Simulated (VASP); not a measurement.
BiO:

```
CELL_PARAMETERS angstrom
1.99990 1.15464 3.12233
-1.99990 1.15464 3.12233
0.00000 -2.30928 3.12233
ATOMIC_POSITIONS crystal
Bi 0.00727 0.00727 0.00727
O 0.26773 0.26773 0.26773
```

The cell comes from a database or a generator and needn't be the stable form of this composition.

Base run:

```yaml
Program: VASP 6.6.1
Functional: r2SCAN
Potentials_or_basis: VASP PAW PBE potentials, release 64 (Bi_d, O)
Cutoff: 520 eV
k_mesh: 6 × 6 × 6
Occupations: gaussian, width 0.1 eV
Spin: no spin polarisation
```

Its results: band gap on the k mesh none (metal or under the smearing width); pressure -1.6 GPa; largest force 0.023 eV/Å.

Problem. The run is repeated on the same cell with these changes: functional from r2SCAN to PBE; further incar settings from ALGO = Normal; EDIFF = 1e-06; NBANDS = 18 to ALGO = Fast; EDIFF = 1e-07; NBANDS = 18. What comes out?

Solution. Band gap on the k mesh none (metal or under the smearing width); pressure 0.5 GPa; largest force 0.054 eV/Å.

Caveats: spin-orbit coupling is left out, which moves the levels of the heavy elements; an odd number of electrons without spin polarisation forces a metal; a magnetic or distorted state may lie lower; the PAW data sets were made with another functional, which shifts forces and pressure a little (some runs).

Wall time of the runs with 2 atoms in the input: PBE single point, 42 s; r2SCAN single point, 1.8 min. They ran on one MPI rank of Intel Xeon Platinum 8259CL (Skylake/Cascade Lake). Launch command: `mpirun -np 1 vasp_std > vasp.out`. Each time covers all that its run computed. The hosts were shared with other jobs.
